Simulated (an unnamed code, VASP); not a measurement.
## CdS (Greenockite) in two plane-wave programs

One calculation is typed for both programs; each brings its own data sets. How far apart do they land? Of the first pair: The structure shown is the end of the unnamed-code relaxation below.

Main program and level: unnamed code; plane waves, with VASP 6.6.1 beside it; LDA.

## Step 1: The starting structure

It takes space group P6_3mc (No. 186, hexagonal). Conventional cell: a = 4.155 Å, b = 4.155 Å, c = 6.766 Å, α = 90.00°, β = 90.00°, γ = 120.00°. S has 4 Cd at 2.54 to 2.55 Å nearest. Nearest to Cd lie 4 S at 2.54 to 2.55 Å. Farther neighbours and most contacts between anions are not listed.

## Step 2: unnamed code: relaxation, LDA

The unnamed code runs on its PAW soft_1 files.

This run makes the geometry at which the two programs are then compared.

The input, input.yaml:

```yaml
crystal:
  lattice:
    - [4.1544112943, 0.0, 0.0]
    - [-2.0772056472, 3.5978257186, 0.0]
    - [0.0, 0.0, 6.7667908686]
  atoms:
    - { symbol: S, position: [0.3333333333, 0.6666666667, 0.3756362276] }
    - { symbol: S, position: [0.6666666667, 0.3333333333, 0.8756362276] }
    - { symbol: Cd, position: [0.3333333333, 0.6666666667, -0.0006362276] }
    - { symbol: Cd, position: [0.6666666667, 0.3333333333, 0.4993637724] }
kpoints:
  mp_grid: { grid: [15, 15, 8] }
hamiltonian:
  xc: lda
  pseudopotentials: { kind: paw, paw: { folder: soft_1 }, xc_functional: pbe }
scf:
  occupations: { method: gaussian, width: 0.02 }
output:
  forces: true
  stress: true
  eigenvalues: true
relax:
  adjacent_minimum: "off"
  f_tol: 0.001
  max_steps: 60
  cell: { stress_tol: 0.01, fix: [volume] }
```

Started as:

```console
$ dft run input.yaml --threads 4 --pin off --max-ram 16384MiB --backend cpu --events-out ev --progress --plain --runs-dir out
```

Numbers of over 12 decimals in the logs are rounded to 6 here.

The program printed:

```text
Engine: dft, x86_64-unknown-linux-gnu
Pseudopotentials: kind: paw
Pseudopotential: S, paw, valence charge 6, recommended cutoff 420 eV (normal), soft_1/S.paw
Pseudopotential: Cd, paw, valence charge 20, recommended cutoff 420 eV (normal), soft_1/Cd.paw
Functional definition: SPW92
  exchange = slater_x
  correlation = pw_c
Crystal: 4 atoms, lattice volume = 101.142 Å³
Basis set: ecut = 420 eV, 1973 PW (Γ)
Bands: 32, of which v1, the nominal top of the filled ones, is band 26 counted from 1 (25 counted from 0)
Symmetry: 12 space group operations
Space group: P63mc (ITA 186), of the structure as read, at distance tolerance 4.7e-5 Å
k-points: 135 of 1800 (time reversal used)
Non-local potential: S, projectors of the file, l = 0: 2, l = 1: 2, l = 2: 1
Non-local potential: Cd, projectors of the file, l = 0: 3, l = 1: 2, l = 2: 2, l = 3: 1
PAW form: soft (Blöchl's): semilocal exchange-correlation on the pseudo side does not see the compensation charge
PAW frozen core: S, regenerated for the run's functional, and the local potential with it (the file was generated under x = pbe(κ = 0.804, μ = 0.219515), c = pbe(β = 0.066725))
PAW frozen core: Cd, regenerated for the run's functional, and the local potential with it (the file was generated under x = pbe(κ = 0.804, μ = 0.219515), c = pbe(β = 0.066725))
PAW one-centre angular grid: S, 110 points (default); XC on 64 Gauss nodes
PAW one-centre angular grid: Cd, 590 points (default); XC on 64 Gauss nodes
Initial density: superposition of atomic densities (chi_scale 0.1, normalization cell, long waves kept (reshape's long-wave potential 0.00 eV rms))
Initial wavefunctions: pseudopotential atomic-orbital guess
Functional: x = slater, c = lda
SCF iter   1: F=—  HF=-17977.464646 eV  |F-HF|=—  |Δ(HF+E_count)|=         —  Δρ=2.30e-2  dr2=4.35e-1  ethr=3.10e-3  ⟨swp⟩=7.4  Hψ=19427  notcnv=0
preconditioner: auto → Resta (q_TF=auto, 2.442 Å⁻¹)  ε∞=4.6  [insulator: Δε(μ)=1.111 eV  Ē_g=11.629 eV  σ=0.020 eV  W_gap=1.00  n_scr=22 (ndim 8)  ℏωp=22.2 eV  f_vac=0.077  D(μ)=0.00/eV (n_scr^D=0)  ε∞_Penn≈4.6]
SCF iter   2: F=—  HF=-17977.364670 eV  |F-HF|=—  |Δ(HF+E_count)|=   1.00e-1  Δρ=1.17e-2  dr2=1.10e-1  ethr=8.37e-4  ⟨swp⟩=2.9  Hψ=8152  notcnv=0  defer=233
SCF iter   3: F=—  HF=-17977.345394 eV  |F-HF|=—  |Δ(HF+E_count)|=   1.93e-2  Δρ=3.60e-3  dr2=1.23e-2  ethr=2.11e-4  ⟨swp⟩=2.0  Hψ=5230  notcnv=0  defer=233
SCF iter   4: F=—  HF=-17977.343176 eV  |F-HF|=—  |Δ(HF+E_count)|=   2.22e-3  Δρ=7.54e-4  dr2=7.27e-4  ethr=2.37e-5  ⟨swp⟩=2.0  Hψ=6818  notcnv=0  defer=233
SCF iter   5: F=—  HF=-17977.343355 eV  |F-HF|=—  |Δ(HF+E_count)|=   1.79e-4  Δρ=3.16e-4  dr2=1.37e-4  ethr=1.40e-6  ⟨swp⟩=2.8  Hψ=7001  notcnv=0  defer=233
SCF iter   6: F=—  HF=-17977.343420 eV  |F-HF|=—  |Δ(HF+E_count)|=   6.52e-5  Δρ=6.22e-5  dr2=3.30e-6  ethr=2.64e-7  ⟨swp⟩=2.8  Hψ=6491  notcnv=0  defer=233
SCF iter   7: F=—  HF=-17977.343411 eV  |F-HF|=—  |Δ(HF+E_count)|=   9.50e-6  Δρ=9.55e-6  dr2=1.41e-7  ethr=6.34e-9  ⟨swp⟩=2.1  Hψ=7318  notcnv=0  defer=233
SCF iter   8: F=-17977.343411 eV  HF=-17977.343411 eV  |F-HF|=2.69e-9  |Δ(HF+E_count)|=   8.47e-8  Δρ=2.08e-6  dr2=6.28e-9  ethr=1.92e-10  ⟨swp⟩=10.7  Hψ=19128  notcnv=0
SCF 1 converged in 8 iterations: F = -17977.343411 eV  dr2 = 6.28e-9
  greatest PAW one-centre occupation: 1.001 electrons in one spin orbital (limit 2), on the Cd atom at site 3 (counted from 0), in its partial waves of l = 0
relax step   1: F+E_penalty+E_count = -17977.34341098 eV  Δ(F+E_penalty+E_count) = +0.000e0 eV  max|allowed force component| = 2.542e-3 eV/Å  Δτ_max = 0.0000 Å  P = -3.452 GPa  Ω = 101.142 Å³  fix = [volume]  reactions: volume -3.452 GPa  (8 SCF iters, dr2 threshold 1.00e-7 eV, accepted)
[...]
relax step   2: F+E_penalty+E_count = -17977.34341292 eV  Δ(F+E_penalty+E_count) = -1.943e-6 eV  max|allowed force component| = 1.221e-3 eV/Å  Δτ_max = 0.0003 Å  P = -3.452 GPa  Ω = 101.142 Å³  fix = [volume]  reactions: volume -3.452 GPa  (4 SCF iters, dr2 threshold 4.04e-10 eV, accepted)
[...]
relax step   3: F+E_penalty+E_count = -17977.34341331 eV  Δ(F+E_penalty+E_count) = -3.952e-7 eV  max|allowed force component| = 6.064e-5 eV/Å  Δτ_max = 0.0002 Å  P = -3.452 GPa  Ω = 101.142 Å³  energy of the carried Pulay correction = -7.408e-18 eV  fix = [volume]  reactions: volume -3.452 GPa  (4 SCF iters, dr2 threshold 9.32e-11 eV, accepted)
[...]
relax step   4: F+E_penalty+E_count = -17977.34341281 eV  Δ(F+E_penalty+E_count) = +5.045e-7 eV  max|allowed force component| = 6.307e-5 eV/Å  Δτ_max = 0.0000 Å  P = -3.452 GPa  Ω = 101.142 Å³  fix = [volume]  reactions: volume -3.452 GPa  stress off target by 6.16e-4 GPa on what of the cell is left free  SCF on the basis re-selected at this cell (its energy is not comparable with the rows above)  (6 SCF iters)
basis re-selected at this cell: Δ(F+E_penalty+E_count) = +5.045e-7 eV, ΔP = +0.000 GPa vs the last step (what re-selecting the basis moved, of the pressure what is left beyond the Pulay correction that the steps carried, after the strain that the cell walked since its last selection, with what the two solves' SCF thresholds leave and, on support functions, any second-order correction that the steps lacked; it is no m [...]
SCF converged after 6 iterations
Free energy (F): -17977.343413 eV
Harris-Foulkes:  -17977.343413 eV  (|F-HF|=3.64e-12)
Internal energy: -17977.343413 eV  (E = F + TS)
E sigma→0 (E₀):  -17977.343413 eV
Fermi energy:    6.805242 eV
--- Per-component energies (eV) ---
  E_band       = -1038.694105
  E_kinetic    = 1092.030942
  E_local      = -8156.365572  (includes V_loc(G=0)·N_el)
  E_nonlocal   = 325.484253
  E_hartree    = 3696.845600
  E_xc         = -486.771628
  E_vxc        = -556.875627  (∫ρ·V_xc dr)
  E_paw        = -9079.651654  (= ΣΔE_a)
  E_vpaw       = -1136.659979  (= ΣTr[D̂ρ^β])
  E_aug_tail   = 0.000614  (compensation charges beyond the density's cutoff)
  E_ewald      = -5370.755503
  E_core_change = 1.839534  (= ΣΔE_core)
  E_smearing   = -0.000000  (= −TS)
  E_closure    = -0.000000  (closes the sum)
  Σ components = -17977.343413   (vs F -17977.343413, Δ=0.00e0)
--- Forces (eV/Å), atoms counted from 1 ---
  atom   1  S     -0.00000000     0.00000000    -0.00006257
  atom   2  S      0.00000000    -0.00000000    -0.00006257
  atom   3  Cd    -0.00000000     0.00000000     0.00006357
  atom   4  Cd     0.00000000    -0.00000000     0.00006357
  max |Σ_I F_I| component: 2.02e-6 eV/Å
--- Stress (GPa, compression-positive) ---
       -3.451747       0.000000       0.000000
        0.000000      -3.451747       0.000000
        0.000000       0.000000      -3.452670
  P = ⅓ Tr σ = -3.4521 GPa (-34.521 kbar)
--- Band table (eV; the first three rows and the last of 135) ---
  k-point 0: bands = [... 22 lower, 5.6083, 6.3089, 6.3571, 6.3571, 7.2530, 8.8884, 12.6355, 12.6355, ... 2 higher]
  k-point 1: bands = [... 22 lower, 5.6349, 5.9180, 6.3265, 6.3265, 7.6218, 8.9091, 12.6522, 12.6522, ... 2 higher]
  k-point 2: bands = [... 22 lower, 5.7114, 5.7114, 6.2403, 6.2403, 8.1956, 8.9606, 12.4261, 12.7092, ... 2 higher]
  k-point 134: bands = [... 22 lower, 3.9268, 3.9268, 5.2443, 5.2443, 10.5068, 10.5068, 12.2285, 12.2285, ... 2 higher]
--- Relaxed structure (3 steps of the walk, 3 accepted, 1 SCFs on fresh bases) ---
  F+E_penalty+E_count = -17977.34341281 eV   max|allowed force component| = 6.307e-5 eV/Å   (the final SCF, on the basis selected at the relaxed cell)
  cell:  # Å, volume = 101.1422 Å³
    - [4.154765, 2.886990476598058e-11, 0]
    - [-2.077383, 3.598132, 0]
    - [0, 0, 6.765637]
  atoms:
    - { symbol: S, position: [0.333333, 0.666667, 0.375708] }
    - { symbol: S, position: [0.666667, 0.333333, 0.875708] }
    - { symbol: Cd, position: [0.333333, 0.666667, -0.000707666] }
    - { symbol: Cd, position: [0.666667, 0.333333, 0.499292] }
```

It took 17 s on 4 threads of Intel Xeon 6975P-C (Granite Rapids), shared host; peak memory 0.69 GiB.

Reading the cycles: dr2 is the Hartree energy of the density residual (eV), the measure of convergence; HF is the Harris–Foulkes estimate of the energy, which meets the free energy F at convergence.

## Step 3: VASP: single point, LDA, cell relaxed in part, pair 1

The same cell, functional (in two slightly different forms), mesh and smearing now go to VASP, with its own data sets.

Lines of VASP's logs that name or quote its potential files are left out.

The input, INCAR:

```
SYSTEM = CdS
PREC = Accurate
ENCUT = 500
EDIFF = 1E-06
NELM = 120
ISMEAR = 0
SIGMA = 0.02
LREAL = .FALSE.
ALGO = Normal
GGA = CA
NBANDS = 24
LORBIT = 11
LWAVE = .FALSE.
LCHARG = .FALSE.
ISIF = 2
LASPH = .TRUE.
GGA_COMPAT = .FALSE.
EFERMI = MIDGAP
KPAR = 2
```

The input, POSCAR:

```
CdS
1.0
    4.1547654602      0.0000000000      0.0000000000
   -2.0773827301      3.5981324353      0.0000000000
    0.0000000000      0.0000000000      6.7656372706
S Cd
2 2
Direct
    0.3333333333      0.6666666667      0.3757076662
    0.6666666667      0.3333333333      0.8757076662
    0.3333333333      0.6666666667      0.9992923338
    0.6666666667      0.3333333333      0.4992923338
```

The input, KPOINTS:

```
Automatic mesh
0
Gamma
15 15 8
0 0 0
```

PAW data sets: S and Cd (LDA family, release 64).

Started as:

```console
$ mpirun -np 2 vasp_std
```

The program printed:

```text
[banner, memory and clock lines left out]
running    2 mpi-ranks, on    1 nodes
 distrk:  each k-point on    1 cores,    2 groups
 distr:  one band on    1 cores,    1 groups

 POSCAR found type information on POSCAR S Cd
 POSCAR found :  2 types and       4 ions
 LDA part: xc-table for (Slater(with rela. corr.)+CA(PZ))
 , standard interpolation
 POSCAR, INCAR and KPOINTS ok, starting setup
 FFT: planning ... GRIDC
 FFT: planning ... GRID_SOFT
 FFT: planning ... GRID
 WAVECAR not read
 entering main loop
       N       E                     dE             d eps       ncg     rms          rms(c)
DAV:   1     0.241967896886E+03    0.24197E+03   -0.17303E+04  6488   0.134E+03
DAV:   2    -0.298733601718E+01   -0.24496E+03   -0.23795E+03  7392   0.335E+02
DAV:   3    -0.156758689035E+02   -0.12689E+02   -0.12642E+02  8080   0.774E+01
DAV:   4    -0.157991375530E+02   -0.12327E+00   -0.12322E+00  7528   0.754E+00
DAV:   5    -0.158013224336E+02   -0.21849E-02   -0.21848E-02  8224   0.955E-01    0.110E+01
DAV:   6    -0.148180910294E+02    0.98323E+00   -0.20953E+00  8632   0.154E+01    0.856E+00
DAV:   7    -0.147849427040E+02    0.33148E-01   -0.64983E-01  7688   0.458E+00    0.370E+00
DAV:   8    -0.147730549855E+02    0.11888E-01   -0.10229E-01  7376   0.316E+00    0.487E-01
DAV:   9    -0.147709574123E+02    0.20976E-02   -0.17940E-02  8456   0.167E+00    0.131E-01
DAV:  10    -0.147707964342E+02    0.16098E-03   -0.11148E-03  8168   0.347E-01    0.846E-02
DAV:  11    -0.147708058591E+02   -0.94249E-05   -0.86642E-05  8008   0.597E-02    0.968E-02
DAV:  12    -0.147708214378E+02   -0.15579E-04   -0.31093E-05  7656   0.360E-02    0.161E-01
DAV:  13    -0.147708706499E+02   -0.49212E-04   -0.39038E-04  6984   0.100E-01    0.217E-01
DAV:  14    -0.147708440478E+02    0.26602E-04   -0.15277E-05  7624   0.202E-02    0.142E-01
DAV:  15    -0.147708272996E+02    0.16748E-04   -0.13486E-05  7048   0.161E-02    0.931E-02
DAV:  16    -0.147708165311E+02    0.10768E-04   -0.32365E-05  6792   0.237E-02    0.942E-03
DAV:  17    -0.147708167747E+02   -0.24357E-06   -0.16633E-06  6408   0.741E-03
   1 F= -.14770817E+02 E0= -.14770817E+02  d E =0.000000E+00
```

From OUTCAR (step 3):

```text
ion  position               nearest neighbor table
   1  0.333  0.667  0.376-   4 2.54   4 2.54   4 2.54   3 2.55
   2  0.667  0.333  0.876-   3 2.54   3 2.54   3 2.54   4 2.55
   3  0.333  0.667  0.999-   2 2.54   2 2.54   2 2.54   1 2.55
   4  0.667  0.333  0.499-   1 2.54   1 2.54   1 2.54   2 2.55

  LATTYP: Found a hexagonal cell.
 ALAT       =     4.1547654602
 C/A-ratio  =     1.6284041387

 Subroutine GETGRP returns: Found 12 space group operations
 (whereof  6 operations were pure point group operations)

The static configuration has the point symmetry C_3v.
 The point group associated with its full space group is C_6v.

 Found    135 irreducible k-points:

   k-points           NKPTS =    135   k-points in BZ     NKDIM =    135   number of bands    NBANDS=     24

   dimension x,y,z NGX =    30 NGY =   30 NGZ =   50
   dimension x,y,z NGXF=    60 NGYF=   60 NGZF=  100

   ENCUT  =  500.0 eV  36.75 Ry    6.06 a.u.   7.58  7.58 12.34*2*pi/ulx,y,z

   NELECT =      36.0000    total number of electrons

 k-points in reciprocal lattice and weights: Automatic mesh
   0.00000000  0.00000000  0.00000000       0.001
   0.06666667  0.00000000  0.00000000       0.003
   0.13333333 -0.00000000  0.00000000       0.003
   0.20000000  0.00000000  0.00000000       0.003
   0.26666667 -0.00000000  0.00000000       0.003
   0.33333333 -0.00000000  0.00000000       0.003
   0.40000000  0.00000000  0.00000000       0.003
   0.46666667  0.00000000  0.00000000       0.003
   0.06666667  0.06666667  0.00000000       0.003
[...]
0.33333333  0.26666667  0.50000000       0.007
   0.33333333  0.33333333  0.50000000       0.001

 average (electrostatic) potential at core
       1 -89.9656       2 -89.9656       3 -40.2483       4 -40.2483

 E-fermi :   1.4226

 k-point     1 :       0.0000    0.0000    0.0000
  band No.  band energies     occupation
    ...
     14       0.2103      2.00000
     15       0.2103      2.00000
     16       0.9136      2.00000
     17       0.9612      2.00000
     18       0.9612      2.00000
     19       1.8840      0.00000
     20       3.5137      0.00000
     21       7.2567      0.00000
     22       7.2567      0.00000
     23       7.5512      0.00000
    ...

 k-point     2 :       0.0667    0.0000    0.0000
  band No.  band energies     occupation
    ...
     14       0.0050      2.00000
     15       0.1522      2.00000
     16       0.6015      2.00000
     17       0.8831      2.00000
     18       0.9290      2.00000
     19       2.2330      0.00000
     20       3.7138      0.00000
     21       7.0713      0.00000
     22       7.3287      0.00000
     23       7.6313      0.00000
    ...

 k-point     3 :       0.1333   -0.0000    0.0000
  band No.  band energies     occupation
    ...
     14      -0.4904      2.00000
     15      -0.0042      2.00000
     16       0.0064      2.00000
     17       0.7865      2.00000
     18       0.8367      2.00000
     19       2.8011      0.00000
     20       4.1661      0.00000
     21       6.6962      0.00000
     22       7.5149      0.00000
     23       7.7028      0.00000
    ...

  Total       -1.9151016     -1.9151016     -1.9175476      0.0000000      0.0000000      0.0000000
  in kB      -30.3368193    -30.3368193    -30.3755658      0.0000000      0.0000000      0.0000000
  external PRESSURE =     -30.3497348 kB  Pullay stress =       0.0000000 kB

  energy-cutoff  :      500.00
  volume of cell :      101.14
      direct lattice vectors                 reciprocal lattice vectors
     4.154765460  0.000000000  0.000000000     0.240687473  0.138960977  0.000000000
    -2.077382730  3.598132435  0.000000000     0.000000000  0.277921955  0.000000000
     0.000000000  0.000000000  6.765637271     0.000000000  0.000000000  0.147805737

 POSITION                                       TOTAL-FORCE (eV/Angst)
 -----------------------------------------------------------------------------------
     -0.00000      2.39875      2.54190         0.000000     -0.000000     -0.000686
      2.07738      1.19938      5.92472        -0.000000      0.000000     -0.000686
     -0.00000      2.39875      6.76085         0.000000     -0.000000      0.000686
      2.07738      1.19938      3.37803        -0.000000      0.000000      0.000686
 -----------------------------------------------------------------------------------
    total drift:                               -0.000000     -0.000000     -0.001469

  FREE ENERGIE OF THE ION-ELECTRON SYSTEM (eV)
  ---------------------------------------------------
  free  energy   TOTEN  =       -14.7708167747 eV

  energy  without entropy=      -14.7708167747  energy(sigma->0) =      -14.77081677

 total charge
# of ion       s       p       d       tot
------------------------------------------
    1        1.324   2.367   0.000   3.692
    2        1.324   2.367   0.000   3.692
    3        0.437   0.322   9.553  10.311
    4        0.437   0.322   9.553  10.311
--------------------------------------------------
tot          3.522   5.378  19.105  28.005

[... 3 further parts left out ...]
```

The run ends at a pressure of -3.03 GPa, with forces up to 6.9e-4 eV/Å.

## Step 4: Differences

Known differences besides the potentials themselves: the two LDA forms differ slightly; the data sets hold 52 valence electrons in the unnamed code (on its PAW soft_1 files) and 36 in VASP; the cutoff is 420 eV in the unnamed code and 500 eV in VASP; VASP's log shows a relativistic correction to its local exchange, the unnamed code's none; the unnamed code's pressure holds a Pulay correction, VASP's none. Total energies have different zeros and are not compared.

Compared:

```tsv
quantity	unnamed code	VASP	difference
pressure (GPa)	-3.45	-3.03	-0.42
gap on the k mesh (eV)	0.896	0.923	-0.027
```

A gap on the mesh is an upper bound, since the band edges may lie between its points.

## Step 5: unnamed code: relaxation, LDA

The two programs are compared at the cell with which this relaxation starts, whose forces are those of its first step. The cell compared in this pair holds 94.46 Å³, against 101.14 Å³ for the pair before.

The structure compared here is the start of the unnamed-code relaxation; VASP solves that cell, so the two are compared at the walk's first step.

input.yaml, the sections that differ from step 2:

```yaml
crystal:
  lattice:
    - [4.0532574263, 0.0, 0.0]
    - [-2.0266287131, 3.5102238993, 0.0]
    - [0.0, 0.0, 6.6393060752]
  atoms:
    - { symbol: S, position: [0.3333333333, 0.6666666667, 0.3746694742] }
    - { symbol: S, position: [0.6666666667, 0.3333333333, 0.8746694742] }
    - { symbol: Cd, position: [0.3333333333, 0.6666666667, 0.0003305258] }
    - { symbol: Cd, position: [0.6666666667, 0.3333333333, 0.5003305258] }
# kpoints, hamiltonian, scf, output, relax: as in step 2
```

Started as:

```console
$ dft run input.yaml --threads 4 --pin off --max-ram 16384MiB --backend cpu --events-out ev --progress --plain --runs-dir out
```

The program printed:

```text
[...]
Crystal: 4 atoms, lattice volume = 94.463 Å³
Basis set: ecut = 420 eV, 1811 PW (Γ)
Bands: 32, of which v1, the nominal top of the filled ones, is band 26 counted from 1 (25 counted from 0)
Symmetry: 12 space group operations
[...]
k-points: 135 of 1800 (time reversal used)
[...]
--- Relaxed structure (4 steps of the walk, 4 accepted, 1 SCFs on fresh bases) ---
[...]
cell:  # Å, volume = 94.4630 Å³
    - [4.059833, -2.8914332668126534e-11, 0]
    - [-2.029917, 3.515919, 0]
    - [0.0, 0, 6.617816]
  atoms:
    - { symbol: S, position: [0.333333, 0.666667, 0.375491] }
    - { symbol: S, position: [0.666667, 0.333333, 0.875491] }
    - { symbol: Cd, position: [0.333333, 0.666667, -0.000490984] }
    - { symbol: Cd, position: [0.666667, 0.333333, 0.499509] }
[key lines of the parts left out:]
SCF converged after 7 iterations
Free energy (F): -17977.406491 eV
Fermi energy:    7.870881 eV
P = ⅓ Tr σ = 0.6958 GPa (6.958 kbar)
```

Run time: 18 s. Hardware: 4 threads of Intel Xeon 6975P-C (Granite Rapids), shared host; peak memory 0.65 GiB.

(Part 1 of 2 ends here.)

[Lines on the potential files, build, host, timing and source positions are cut from VASP's logs without a mark.]

[Logs are printed without paths, hosts, clocks, repeated set-up lines and the standing remarks that a program may print on its own settings, such as how far it seeks lower states.]

[Hosts, paths, dates, database ids (printed as entryN), source tags and the programs' standing remarks are cut or masked in the printed files.]

[VASP runs that did not converge can be left out without a line of their own.]
